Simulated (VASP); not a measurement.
# RbLuSe2 (R-3m) in VASP: further runs, part 2 of 2

VASP 6.6.1. Earlier steps stand in the parts before.

## Step 4: Electric field gradients, PBEsol (29.64 Å³/atom)

This run uses another cell than the first one, of 29.64 Å³/atom.

INCAR reads:

```
SYSTEM = RbLuSe2
ALGO     = Normal         ! electronic algorithm
EDIFF    = 1E-8           ! SCF threshold, eV
ENCUT    = 520            ! plane-wave cutoff, eV
GGA      = PS             ! functional
ISIF     = 2              ! what is computed and relaxed
ISMEAR   = -1             ! smearing method
LASPH    = .TRUE.         ! aspherical terms in the spheres
LCHARG   = .FALSE.        ! write CHGCAR
LEFG     = .TRUE.       
LREAL    = .FALSE.        ! projectors in reciprocal space
LWAVE    = .FALSE.        ! write WAVECAR
NBANDS   = 31             ! bands
NELM     = 60             ! most SCF steps
PREC     = Accurate       ! precision mode
SIGMA    = 0.03           ! smearing width, eV
```

KPOINTS reads:

```
k-points
0
G
  7 7 7
  0 0 0
```

POSCAR reads:

```
RbLuSe2
1.0
    2.0783749323      1.1999503266      7.9234595324
   -2.0783749323      1.1999503266      7.9234595324
    0.0000000000     -2.3999006532      7.9234595324
Rb Lu Se
1 1 2
Direct
    0.0000000000      0.0000000000      0.0000000000
    0.5000000000      0.5000000000      0.5000000000
    0.2317900000      0.2317900000      0.2317900000
    0.7682100000      0.7682100000      0.7682100000
```

Potentials or basis: VASP PAW PBE potentials, release 64 (Rb_sv, Lu, Se).

Run with:

```sh
$ cat potpaw_PBE.64/Rb_sv/POTCAR potpaw_PBE.64/Lu/POTCAR potpaw_PBE.64/Se/POTCAR > POTCAR
$ mpirun -np 1 vasp_std > vasp.out
```

OUTCAR:

```text
SYSTEM = RbLuSe2
   EDIFF = 1E-8
   ENCUT = 520
   GGA = PS
   ISIF = 2
   ISMEAR = -1
   LASPH = .TRUE.
   LREAL = .FALSE.
   NELM = 60
   PREC = Accurate

 ion  position               nearest neighbor table
   1  0.000  0.000  0.000-   4 3.40   3 3.40   4 3.40   4 3.40   3 3.40   3 3.40   2 4.63   2 4.63
                             2 4.63   2 4.63   2 4.63   2 4.63
   2  0.500  0.500  0.500-   3 2.86   4 2.86   3 2.86   3 2.86   4 2.86   4 2.86   1 4.63   1 4.63
                             1 4.63   1 4.63   1 4.63   1 4.63
   3  0.232  0.232  0.232-   2 2.86   2 2.86   2 2.86   1 3.40   1 3.40   1 3.40
   4  0.768  0.768  0.768-   2 2.86   2 2.86   2 2.86   1 3.40   1 3.40   1 3.40

  LATTYP: Found a trigonal (rhomboedric) cell.
 ALAT       =     8.2789331503
 COS(alpha) =     0.8739540095

  Lattice vectors:

 A1 = (   2.0783749323,   1.1999503266,   7.9234595324)
 A2 = (  -2.0783749323,   1.1999503266,   7.9234595324)
[... 1026 lines left out ...]
      0.00000      0.00000      0.00000        -0.000000     -0.000000      0.000000
      0.00000      0.00000     11.88519         0.000000      0.000000      0.000000
      0.00000      0.00000      5.50974        -0.000000     -0.000000     -0.233994
      0.00000      0.00000     18.26064        -0.000000     -0.000000      0.233994
 -----------------------------------------------------------------------------------
    total drift:                                0.000000      0.000000     -0.000000

  FREE ENERGIE OF THE ION-ELECTRON SYSTEM (eV)
  ---------------------------------------------------
  free  energy   TOTEN  =       -20.3809527056 eV

  energy  without entropy=      -20.3809527056  energy(sigma->0) =      -20.38095271

 Electric field gradients (V/A^2)
---------------------------------------------------------------------
 ion       V_xx      V_yy      V_zz      V_xy      V_xz      V_yz
---------------------------------------------------------------------
   1      21.690    21.690   -43.381    -0.000     0.000    -0.000
   2      -9.331    -9.331    18.662    -0.000    -0.000    -0.000
   3       3.927     3.927    -7.853    -0.000    -0.000    -0.000
   4       3.927     3.927    -7.853     0.000     0.000    -0.000
---------------------------------------------------------------------

 Electric field gradients after diagonalization (V/A^2)
 (convention: |V_zz| > |V_xx| > |V_yy|)
----------------------------------------------------------------------
 ion       V_xx      V_yy      V_zz     asymmetry (V_yy - V_xx)/ V_zz
----------------------------------------------------------------------
   1      21.690    21.690   -43.381       0.000
   2      -9.331    -9.331    18.662       0.000
   3       3.927     3.927    -7.853       0.000
   4       3.927     3.927    -7.853       0.000
----------------------------------------------------------------------

           NMR quadrupolar parameters

 Cq : quadrupolar parameter    Cq=e*Q*V_zz/h
 eta: asymmetry parameters     (V_yy - V_xx)/ V_zz
 Q  : nuclear electric quadrupole moment in mb (millibarn)
----------------------------------------------------------------------
 ion       Cq(MHz)       eta       Q (mb)
----------------------------------------------------------------------
   1      -0.105       0.000       1.000
   2       0.045       0.000       1.000
   3      -0.019       0.000       1.000
   4      -0.019       0.000       1.000
----------------------------------------------------------------------
```

OSZICAR:

```text
N       E                     dE             d eps       ncg     rms          rms(c)
DAV:   1     0.323501421012E+03    0.32350E+03   -0.19170E+04  3964   0.373E+03
DAV:   2     0.210145311485E+02   -0.30249E+03   -0.28490E+03  3427   0.622E+02
DAV:   3    -0.181419005294E+02   -0.39156E+02   -0.38288E+02  3643   0.118E+02
[... 10 lines left out ...]
DAV:  14    -0.203809526477E+02    0.10383E-06   -0.17292E-06  3838   0.977E-03    0.332E-03
DAV:  15    -0.203809527370E+02   -0.89254E-07   -0.95967E-07  3605   0.829E-03    0.112E-03
DAV:  16    -0.203809526574E+02    0.79623E-07   -0.22059E-07  3564   0.445E-03    0.521E-04
DAV:  17    -0.203809526836E+02   -0.26203E-07   -0.27993E-08  3302   0.856E-04    0.273E-04
DAV:  18    -0.203809527045E+02   -0.20937E-07   -0.35588E-09  2067   0.783E-04    0.824E-05
DAV:  19    -0.203809527056E+02   -0.11241E-08   -0.10427E-09  1861   0.420E-04
   1 F= -.20380953E+02 E0= -.20380953E+02  d E =-.596232E-11
```

stdout:

```text
POSCAR found type information on POSCAR RbLuSe
 POSCAR found :  3 types and       4 ions
 scaLAPACK will be used
 -----------------------------------------------------------------------------
|                                                                             |
|                                                                             |
|     You enforced a specific xc type in the INCAR file but a different       |
|     I HOPE YOU KNOW WHAT YOU ARE DOING!                                     |
|                                                                             |
 -----------------------------------------------------------------------------

 LDA part: xc-table for (Slater+PW92), standard interpolation
 POSCAR, INCAR and KPOINTS ok, starting setup
 FFT: planning ... GRIDC
 FFT: planning ... GRID_SOFT
 FFT: planning ... GRID
 WAVECAR not read
 entering main loop
ion   1

ion   2

ion   3

ion   4
```

Run time: 24 min. Hardware: 1 thread of Intel Xeon 8259CL, shared host; peak memory 0.69 GiB.

What came out:

| Property | Result |
| --- | --- |
| Free energy | -20.3810 eV |
| Pressure | -1.8 GPa |
| Largest force | 0.234 eV/Å |
| Band gap on the k mesh | 1.89 eV (least direct gap 2.47 eV) |
| Largest electric field gradient by atom | Rb -43.4; Lu +18.7; Se -7.9 V/Å² |

Forces in eV/Å, atoms in the order of the input:
```
Rb   0.000  0.000  0.000
Lu   0.000  0.000  0.000
Se   0.000  0.000 -0.234
Se   0.000  0.000  0.234
```

Electric field gradients, principal values (V/Å²):
```tsv
atom	least	middle	greatest (by size)
1 Rb	21.690	21.690	-43.381
2 Lu	-9.331	-9.331	18.662
3 Se	3.927	3.927	-7.853
4 Se	3.927	3.927	-7.853
```

Caveat: without QUAD_EFG the Cq values of the log hold for a quadrupole moment of 1 mb, not for the nuclei; the PAW data sets were made with another functional, which shifts forces and pressure a little; spin-orbit coupling is left out, which moves the levels of the heavy elements. A k mesh can miss the band edges.

## Step 5: Electric field gradients, PBEsol (30.80 Å³/atom)

This run uses another cell than the first one, of 30.80 Å³/atom.

INCAR reads:

```
PREC = Accurate ; ENCUT = 520
EDIFF = 1E-8 ; ISMEAR = -1
SIGMA = 0.03 ; LREAL = False
LASPH = True ; NELM = 60
ALGO = Normal ; ISIF = 2
LWAVE = False ; LCHARG = False
GGA = PS ; LEFG = True
NBANDS = 31
```

KPOINTS reads:

```
regular mesh
0
Gamma
  7 7 7
```

POSCAR reads:

```
RbLuSe2
1.0
    2.1051956315      1.2154352645      8.0257089975
   -2.1051956315      1.2154352645      8.0257089975
    0.0000000000     -2.4308705290      8.0257089975
Rb Lu Se
1 1 2
Direct
    0.0000000000      0.0000000000      0.0000000000
    0.5000000000      0.5000000000      0.5000000000
    0.2317900000      0.2317900000      0.2317900000
    0.7682100000      0.7682100000      0.7682100000
```

Potentials or basis: VASP PAW PBE potentials, release 64 (Rb_sv, Lu, Se).

Run with:

```sh
$ cat potpaw_PBE.64/Rb_sv/POTCAR potpaw_PBE.64/Lu/POTCAR potpaw_PBE.64/Se/POTCAR > POTCAR
$ mpirun -np 1 vasp_std > vasp.out
```

OUTCAR:

```text
PREC = Accurate
   ENCUT = 520
   EDIFF = 1E-8
   ISMEAR = -1
   LREAL = False
   LASPH = True
   NELM = 60
   ISIF = 2
   GGA = PS

 ion  position               nearest neighbor table
   1  0.000  0.000  0.000-   4 3.45   3 3.45   4 3.45   4 3.45   3 3.45   3 3.45   2 4.69   2 4.69
                             2 4.69   2 4.69   2 4.69   2 4.69
   2  0.500  0.500  0.500-   3 2.89   4 2.89   3 2.89   3 2.89   4 2.89   4 2.89   1 4.69   1 4.69
                             1 4.69   1 4.69   1 4.69   1 4.69
   3  0.232  0.232  0.232-   2 2.89   2 2.89   2 2.89   1 3.45   1 3.45   1 3.45
   4  0.768  0.768  0.768-   2 2.89   2 2.89   2 2.89   1 3.45   1 3.45   1 3.45

  LATTYP: Found a trigonal (rhomboedric) cell.
 ALAT       =     8.3857698777
 COS(alpha) =     0.8739540095

  Lattice vectors:

 A1 = (   2.1051956315,   1.2154352645,   8.0257089975)
 A2 = (  -2.1051956315,   1.2154352645,   8.0257089975)
 A3 = (   0.0000000000,  -2.4308705290,   8.0257089975)

Analysis of symmetry for initial positions (statically):
=====================================================================
 Subroutine PRICEL returns:
 Original cell was already a primitive cell.

 Routine SETGRP: Setting up the symmetry group for a
[... 1020 lines left out ...]
      0.00000      0.00000     18.49629         0.000000     -0.000000      0.396152
 -----------------------------------------------------------------------------------
    total drift:                               -0.000000      0.000000     -0.000000

  FREE ENERGIE OF THE ION-ELECTRON SYSTEM (eV)
  ---------------------------------------------------
  free  energy   TOTEN  =       -20.3070216752 eV

  energy  without entropy=      -20.3070216752  energy(sigma->0) =      -20.30702168

 Electric field gradients (V/A^2)
---------------------------------------------------------------------
 ion       V_xx      V_yy      V_zz      V_xy      V_xz      V_yz
---------------------------------------------------------------------
   1      20.861    20.861   -41.723    -0.000     0.000    -0.000
   2     -10.135   -10.135    20.270     0.000     0.000    -0.000
   3       4.195     4.195    -8.390    -0.000    -0.000    -0.000
   4       4.195     4.195    -8.390     0.000     0.000    -0.000
---------------------------------------------------------------------

 Electric field gradients after diagonalization (V/A^2)
 (convention: |V_zz| > |V_xx| > |V_yy|)
----------------------------------------------------------------------
 ion       V_xx      V_yy      V_zz     asymmetry (V_yy - V_xx)/ V_zz
----------------------------------------------------------------------
   1      20.861    20.861   -41.723       0.000
   2     -10.135   -10.135    20.270       0.000
   3       4.195     4.195    -8.390       0.000
   4       4.195     4.195    -8.390       0.000
----------------------------------------------------------------------

           NMR quadrupolar parameters

 Cq : quadrupolar parameter    Cq=e*Q*V_zz/h
 eta: asymmetry parameters     (V_yy - V_xx)/ V_zz
 Q  : nuclear electric quadrupole moment in mb (millibarn)
----------------------------------------------------------------------
 ion       Cq(MHz)       eta       Q (mb)
----------------------------------------------------------------------
   1      -0.101       0.000       1.000
   2       0.049       0.000       1.000
   3      -0.020       0.000       1.000
   4      -0.020       0.000       1.000
----------------------------------------------------------------------
```

OSZICAR:

```text
N       E                     dE             d eps       ncg     rms          rms(c)
DAV:   1     0.325431050932E+03    0.32543E+03   -0.19189E+04  3964   0.367E+03
DAV:   2     0.202261901822E+02   -0.30520E+03   -0.28783E+03  3485   0.619E+02
DAV:   3    -0.181140412519E+02   -0.38340E+02   -0.37759E+02  3519   0.117E+02
[... 10 lines left out ...]
DAV:  14    -0.203070215575E+02    0.16303E-06   -0.20444E-06  3844   0.104E-02    0.350E-03
DAV:  15    -0.203070216638E+02   -0.10635E-06   -0.76891E-07  3357   0.615E-03    0.937E-04
DAV:  16    -0.203070216227E+02    0.41142E-07   -0.11794E-07  3842   0.275E-03    0.595E-04
DAV:  17    -0.203070216553E+02   -0.32611E-07   -0.12918E-08  2572   0.656E-04    0.250E-04
DAV:  18    -0.203070216738E+02   -0.18501E-07   -0.21699E-09  2051   0.482E-04    0.105E-04
DAV:  19    -0.203070216752E+02   -0.14170E-08   -0.98621E-10  1854   0.375E-04
   1 F= -.20307022E+02 E0= -.20307022E+02  d E =-.290848E-12
```

Wall time 25 min (1 thread of Intel Xeon 8259CL, shared host); peak memory 0.69 GiB.

Results:

```yaml
Free_energy: -20.3070 eV
Pressure: -3.3 GPa
Largest_force: 0.396 eV/Å
Band_gap_on_the_k_mesh: 1.97 eV (least direct gap 2.36 eV)
Largest_electric_field_gradient_by_atom: Rb -41.7; Lu +20.3; Se -8.4 V/Å²
```

Forces on the atoms (eV/Å):
```
Rb   0.000  0.000  0.000
Lu   0.000  0.000  0.000
Se   0.000  0.000 -0.396
Se   0.000  0.000  0.396
```

Electric field gradients, principal values (V/Å²):
```csv
atom,least,middle,greatest (by size)
1 Rb,20.861,20.861,-41.723
2 Lu,-10.135,-10.135,20.270
3 Se,4.195,4.195,-8.390
4 Se,4.195,4.195,-8.390
```

Caveat: the cell stands under tension; without QUAD_EFG the Cq values of the log hold for a quadrupole moment of 1 mb, not for the nuclei; the PAW data sets were made with another functional, which shifts forces and pressure a little; spin-orbit coupling is left out, which moves the levels of the heavy elements. A k mesh can miss the band edges.

## Step 6: The runs side by side

```tsv
cell	gap on the mesh (eV)	pressure (GPa)	largest force (eV/Å)
a = 8.113 Å, angles 29.1°, 4 atoms	1.75	1.1	0.05
a = 8.197 Å, angles 29.1°, 4 atoms	1.83	-0.5	0.10
a = 8.279 Å, angles 29.1°, 4 atoms	1.89	-1.8	0.23
a = 8.386 Å, angles 29.1°, 4 atoms	1.97	-3.3	0.40
```

Alike in all rows: task electric field gradients; level PBEsol; potentials or basis VASP PAW PBE potentials, release 64 (Rb_sv, Lu, Se); no spin polarisation; k mesh 7 × 7 × 7; cutoff (eV) 520; smearing fermi-dirac 0.03 eV.

Caveats: the PAW data sets were made with another functional, which shifts forces and pressure a little; spin-orbit coupling is left out, which moves the levels of the heavy elements; the cell stands under tension (at least some runs).

Total energies depend on the potentials used, so only differences within one code and one set of settings carry meaning.
